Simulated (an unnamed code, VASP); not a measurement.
# SiO2: VASP beside the unnamed code, part 2 of 2

One calculation is typed for both programs; each brings its own data sets. How far apart do they land? The cell is taken from a series of runs on this material, whose earlier steps may have relaxed, scaled, displaced or heated it; both programs get it as it stands.

VASP 6.6.1 and the unnamed code.

So far: Starting point; VASP: relaxation of cell and atoms, PBEsol.

## 3. The unnamed code: relaxation of cell and atoms, PBEsol

Level of this step: the unnamed code beside VASP: Kohn-Sham DFT, plane waves, PBEsol (unnamed code).

The unnamed code runs on its PAW soft_1 files.

The same cell, functional and mesh now go to the unnamed code.

input.yaml reads:

```yaml
crystal:
  lattice:
    - [8.3321335288, 0.0, 0.0]
    - [0.0, 4.415977263, 2.5036501579]
    - [0.0, -4.415977263, 2.5036501579]
  atoms:
    - { symbol: Si, position: [0.9373437656, 0.6691778104, 0.3398751166] }
    - { symbol: Si, position: [0.4373437656, 0.3398751166, 0.6691778104] }
    - { symbol: Si, position: [0.5626562344, 0.6691778104, 0.3398751166] }
    - { symbol: Si, position: [0.0626562344, 0.3398751166, 0.6691778104] }
    - { symbol: O, position: [0.0, 0.6023417293, 0.6023417293] }
    - { symbol: O, position: [0.5417398466, 0.0313601837, 0.4638050966] }
    - { symbol: O, position: [0.25, 0.2628464544, 0.5780386624] }
    - { symbol: O, position: [0.4582601534, 0.4638050966, 0.0313601837] }
    - { symbol: O, position: [0.75, 0.5780386624, 0.2628464544] }
    - { symbol: O, position: [0.0417398466, 0.4638050966, 0.0313601837] }
    - { symbol: O, position: [0.5, 0.6023417293, 0.6023417293] }
    - { symbol: O, position: [0.9582601534, 0.0313601837, 0.4638050966] }
kpoints:
  mp_grid: { grid: [4, 6, 6] }
hamiltonian:
  xc: pbesol
  pseudopotentials: { kind: paw, paw: { folder: soft_1 }, xc_functional: pbe }
scf:
  occupations: { method: fixed }
output:
  forces: true
  stress: true
  eigenvalues: true
  write_density: true
  write_potential: true
  elf: true
  volumetric_format: npy
basis:
  ecutwfc: 600.0
relax:
  adjacent_minimum: "off"
  f_tol: 0.001
  max_steps: 60
  cell: { stress_tol: 0.01 }
```

Command:

```
> dft run input.yaml --threads 8 --pin off --max-ram 16384MiB --backend cpu --events-out ev --progress --plain --runs-dir out
```

Numbers of over 12 decimals in the logs are rounded to 6 here.

Output:

```text
Engine: dft, aarch64-unknown-linux-gnu
Pseudopotentials: kind: paw
Pseudopotential: Si, paw, valence charge 4, recommended cutoff 420 eV (normal), soft_1/Si.paw
Pseudopotential: O, paw, valence charge 6, recommended cutoff 420 eV (normal), soft_1/O.paw
Functional definition: PBEsol
  exchange = pbesol_x
  correlation = pbesol_c
Crystal: 12 atoms, lattice volume = 184.241 Å³
Basis set: ecut = 600 eV, 6167 PW (Γ), exchange–correlation on 144×90×90 points (8 copies of the dense FFT grid, shifted against one another)
Bands: 44, of which v1, the nominal top of the filled ones, is band 32 counted from 1 (31 counted from 0)
Symmetry: 4 space group operations
Space group: Ama2 (ITA 40), of the structure as read, at distance tolerance 5.7e-5 Å
k-points: 39 of 144 (time reversal used)
Non-local potential: Si, projectors of the file, l = 0: 2, l = 1: 2, l = 2: 1
Non-local potential: O, projectors of the file, l = 0: 2, l = 1: 2, l = 2: 1
PAW form: soft (Blöchl's): semilocal exchange-correlation on the pseudo side does not see the compensation charge
PAW frozen core: Si, regenerated for the run's functional, and the local potential with it (the file was generated under x = pbe(κ = 0.804, μ = 0.219515), c = pbe(β = 0.066725))
PAW frozen core: O, regenerated for the run's functional, and the local potential with it (the file was generated under x = pbe(κ = 0.804, μ = 0.219515), c = pbe(β = 0.066725))
PAW one-centre angular grid: Si, 110 points (default); XC on 64 Gauss nodes
PAW one-centre angular grid: O, 110 points (default); XC on 64 Gauss nodes
Initial density: superposition of atomic densities (chi_scale 0.1, normalization cell, long waves kept (reshape's long-wave potential 0.01 eV rms))
Initial wavefunctions: pseudopotential atomic-orbital guess
Functional: x = pbesol(κ = 0.804, μ = 0.123457), c = pbesol(β = 0.046)
SCF iter   1: F=—  HF=-6992.666906 eV  |F-HF|=—  |Δ(HF+E_count)|=         —  Δρ=1.13e-1  dr2=2.17e1  ethr=3.10e-3  ⟨swp⟩=4.7  Hψ=7023  notcnv=0  defer=340
preconditioner: auto → Resta (q_TF=auto, 2.287 Å⁻¹)  ε∞=2.5  [insulator: Δε(μ)=7.162 eV  Ē_g=17.762 eV  n_scr=36 (ndim 8)  ℏωp=21.9 eV  f_vac=0.158  ε∞_Penn≈2.5]
SCF iter   2: F=—  HF=-6986.710148 eV  |F-HF|=—  |Δ(HF+E_count)|=    5.96e0  Δρ=4.03e-2  dr2=1.21e0  ethr=3.10e-3  ⟨swp⟩=4.2  Hψ=4713  notcnv=0  defer=368
SCF iter   3: F=—  HF=-6986.560766 eV  |F-HF|=—  |Δ(HF+E_count)|=   1.49e-1  Δρ=1.90e-2  dr2=3.93e-1  ethr=1.89e-3  ⟨swp⟩=2.0  Hψ=1622  notcnv=0  defer=389
SCF iter   4: F=—  HF=-6986.551780 eV  |F-HF|=—  |Δ(HF+E_count)|=   8.99e-3  Δρ=1.59e-3  dr2=4.92e-3  ethr=6.14e-4  ⟨swp⟩=3.0  Hψ=2872  notcnv=0  defer=387
SCF iter   5: F=—  HF=-6986.561496 eV  |F-HF|=—  |Δ(HF+E_count)|=   9.72e-3  Δρ=6.65e-4  dr2=6.10e-4  ethr=7.69e-6  ⟨swp⟩=3.5  Hψ=2749  notcnv=0  defer=390
SCF iter   6: F=—  HF=-6986.561820 eV  |F-HF|=—  |Δ(HF+E_count)|=   3.24e-4  Δρ=3.45e-4  dr2=1.64e-4  ethr=9.54e-7  ⟨swp⟩=2.3  Hψ=2788  notcnv=0  defer=390
SCF iter   7: F=—  HF=-6986.561883 eV  |F-HF|=—  |Δ(HF+E_count)|=   6.38e-5  Δρ=7.73e-5  dr2=9.91e-6  ethr=2.57e-7  ⟨swp⟩=2.0  Hψ=2745  notcnv=0  defer=388
SCF iter   8: F=—  HF=-6986.562007 eV  |F-HF|=—  |Δ(HF+E_count)|=   1.23e-4  Δρ=1.10e-5  dr2=2.66e-7  ethr=1.55e-8  ⟨swp⟩=2.0  Hψ=2594  notcnv=0  defer=377
SCF iter   9: F=-6986.562008 eV  HF=-6986.562008 eV  |F-HF|=1.81e-8  |Δ(HF+E_count)|=   1.49e-6  Δρ=4.54e-6  dr2=2.92e-8  ethr=1.56e-10  ⟨swp⟩=23.0  Hψ=18200  notcnv=0
SCF 1 converged in 9 iterations: F = -6986.562008 eV  dr2 = 2.92e-8
  greatest PAW one-centre occupation: 0.859 electrons in one spin orbital (limit 2), on the O atom at site 10 (counted from 0), in its partial waves of l = 0
relax step   1: F+E_penalty+E_count = -6986.56200843 eV  Δ(F+E_penalty+E_count) = +0.000e0 eV  max|allowed force component| = 1.638e-3 eV/Å  Δτ_max = 0.0000 Å  P = +0.000 GPa  Ω = 184.241 Å³  (9 SCF iters, dr2 threshold 1.00e-7 eV, accepted)
[...]
relax step   2: F+E_penalty+E_count = -6986.56200858 eV  Δ(F+E_penalty+E_count) = -1.468e-7 eV  max|allowed force component| = 1.011e-3 eV/Å  Δτ_max = 0.0000 Å  P = +0.000 GPa  Ω = 184.241 Å³  energy of the carried Pulay correction = +2.062e-8 eV  (4 SCF iters, dr2 threshold 1.68e-10 eV, accepted)
[...]
relax step   3: F+E_penalty+E_count = -6986.56200885 eV  Δ(F+E_penalty+E_count) = -2.740e-7 eV  max|allowed force component| = 3.787e-4 eV/Å  Δτ_max = 0.0001 Å  P = +0.000 GPa  Ω = 184.240 Å³  energy of the carried Pulay correction = +1.521e-7 eV  (5 SCF iters, dr2 threshold 6.39e-11 eV, accepted)
[...]
relax step   4: F+E_penalty+E_count = -6986.56200903 eV  Δ(F+E_penalty+E_count) = -1.785e-7 eV  max|allowed force component| = 3.780e-4 eV/Å  Δτ_max = 0.0000 Å  P = +0.000 GPa  Ω = 184.240 Å³  stress off target by 7.21e-4 GPa  SCF on the basis re-selected at this cell (its energy is not comparable with the rows above)  (5 SCF iters)
basis re-selected at this cell: Δ(F+E_penalty+E_count) = -1.785e-7 eV, ΔP = -0.000 GPa vs the last step (what re-selecting the basis moved, of the pressure what is left beyond the Pulay correction that the steps carried, after the strain that the cell walked since its last selection, with what the two solves' SCF thresholds leave and, on support functions, any second-order correction that the steps lacked; it is no m [...]
SCF converged after 5 iterations
Free energy (F): -6986.562009 eV
Harris-Foulkes:  -6986.562009 eV  (|F-HF|=1.82e-12)
Internal energy: -6986.562009 eV  (E = F + TS)
E sigma→0 (E₀):  -6986.562009 eV
Fermi energy:    0.600721 eV
--- Per-component energies (eV) ---
  E_band       = -394.178335
  E_kinetic    = 1548.183582
  E_local      = -4743.002754  (includes V_loc(G=0)·N_el)
  E_nonlocal   = 510.901695
  E_hartree    = 1788.035254
  E_xc         = -792.631404
  E_vxc        = -921.265494  (∫ρ·V_xc dr)
  E_paw        = -3256.457192  (= ΣΔE_a)
  E_vpaw       = -365.067494  (= ΣTr[D̂ρ^β])
  E_aug_tail   = 0.001632  (compensation charges beyond the density's cutoff)
  E_ewald      = -2042.001368
  E_core_change = 0.408546  (= ΣΔE_core)
  E_smearing   = -0.000000  (= −TS)
  E_closure    = -0.000000  (closes the sum)
  Σ components = -6986.562009   (vs F -6986.562009, Δ=0.00e0)
--- Forces (eV/Å), atoms counted from 1 ---
  atom   1  Si    -0.00024337     0.00004487    -0.00018790
  atom   2  Si    -0.00024337    -0.00004487    -0.00018790
  atom   3  Si     0.00024337     0.00004487    -0.00018790
  atom   4  Si     0.00024337    -0.00004487    -0.00018790
  atom   5  O      0.00000000     0.00000000     0.00037805
  atom   6  O      0.00004575     0.00004301    -0.00004760
  atom   7  O     -0.00000000    -0.00029576     0.00009309
  atom   8  O     -0.00004575    -0.00004301    -0.00004760
  atom   9  O     -0.00000000     0.00029576     0.00009309
  atom  10  O      0.00004575    -0.00004301    -0.00004760
  atom  11  O      0.00000000     0.00000000     0.00037805
  atom  12  O     -0.00004575     0.00004301    -0.00004760
  max |Σ_I F_I| component: 2.66e-7 eV/Å
--- Stress (GPa, compression-positive) ---
       -0.000292       0.000000      -0.000000
        0.000000       0.000721       0.000000
       -0.000000       0.000000      -0.000364
  P = ⅓ Tr σ = 0.0000 GPa (0.000 kbar)
--- Band table (eV; the first three rows and the last of 39) ---
  k-point 0: bands = [... 28 lower, -0.0827, 0.2655, 0.4960, 0.6007, 6.3003, 8.5131, 9.2925, 9.5149, ... 8 higher]
  k-point 1: bands = [... 28 lower, -0.0814, 0.2609, 0.4099, 0.5636, 6.6748, 8.8150, 9.3970, 9.5887, ... 8 higher]
  k-point 2: bands = [... 28 lower, -0.1021, 0.1898, 0.2007, 0.4893, 7.5928, 9.4657, 9.5808, 9.7450, ... 8 higher]
  k-point 38: bands = [... 28 lower, 0.0532, 0.0532, 0.3110, 0.3110, 8.8589, 8.8589, 9.3764, 9.3764, ... 8 higher]
--- Relaxed structure (3 steps of the walk, 3 accepted, 1 SCFs on fresh bases) ---
  F+E_penalty+E_count = -6986.56200903 eV   max|allowed force component| = 3.780e-4 eV/Å   (the final SCF, on the basis selected at the relaxed cell)
  cell:  # Å, volume = 184.2399 Å³
    - [8.332115, 0, 0]
    - [0, 4.415859, 2.503705]
    - [0, -4.415859, 2.503705]
  atoms:
    - { symbol: Si, position: [0.937349, 0.669177, 0.339868] }
    - { symbol: Si, position: [0.437349, 0.339868, 0.669177] }
    - { symbol: Si, position: [0.562651, 0.669177, 0.339868] }
    - { symbol: Si, position: [0.062651, 0.339868, 0.669177] }
    - { symbol: O, position: [0, 0.602349, 0.602349] }
    - { symbol: O, position: [0.541742, 0.031363, 0.463798] }
    - { symbol: O, position: [0.25, 0.262845, 0.578051] }
    - { symbol: O, position: [0.458258, 0.463798, 0.031363] }
    - { symbol: O, position: [0.750000, 0.578051, 0.262845] }
    - { symbol: O, position: [0.041742, 0.463798, 0.031363] }
    - { symbol: O, position: [0.5, 0.602349, 0.602349] }
    - { symbol: O, position: [0.958258, 0.031363, 0.463798] }
```

It took 28 s on 8 threads of Arm Neoverse V2, shared host; peak memory 1.1 GiB.

The column dr2 measures how far the density is from self-consistency, as an energy; F and HF (Harris–Foulkes) agree once it is small.

## 4. Differences

Known differences besides the potentials themselves: fixed occupations in the unnamed code, narrow Gaussian smearing in VASP; the unnamed code makes its cores anew for this functional, VASP keeps those of its PBE data sets; the unnamed code adds a Pulay correction to the stress that steers its cell, VASP none. Total energies have different zeros and are not compared.

Compared:

| quantity | unnamed code | VASP | difference |
| --- | --- | --- | --- |
| volume (Å³) | 184.24 | 184.46 | -0.12 % |
| edge a after relaxation, in the typed setting (Å) | 8.332 | 8.335 | -0.04 % |
| edge b after relaxation, in the typed setting (Å) | 5.076 | 5.078 | -0.04 % |

## 5. Summary of results

```
difference in volume (relaxation of cell and atoms, PBEsol) : -0.12 %
```

The difference in volume is -0.12 % (relaxation of cell and atoms, PBEsol), within the 1.2 % picked in this series as the mark of a large difference, as far as the stopping tolerances let one tell. How closely two codes agree says nothing of how well the functional describes the real material.

[Lines on the potential files, build, host, timing and source positions are cut from VASP's logs without a mark.]

[Logs are printed without paths, hosts, clocks, repeated set-up lines and the standing remarks that a program may print on its own settings, such as how far it seeks lower states.]

[Hosts, paths, dates, database ids (printed as entryN), source tags and the programs' standing remarks are cut or masked in the printed files.]

[VASP runs that did not converge can be left out without a line of their own.]
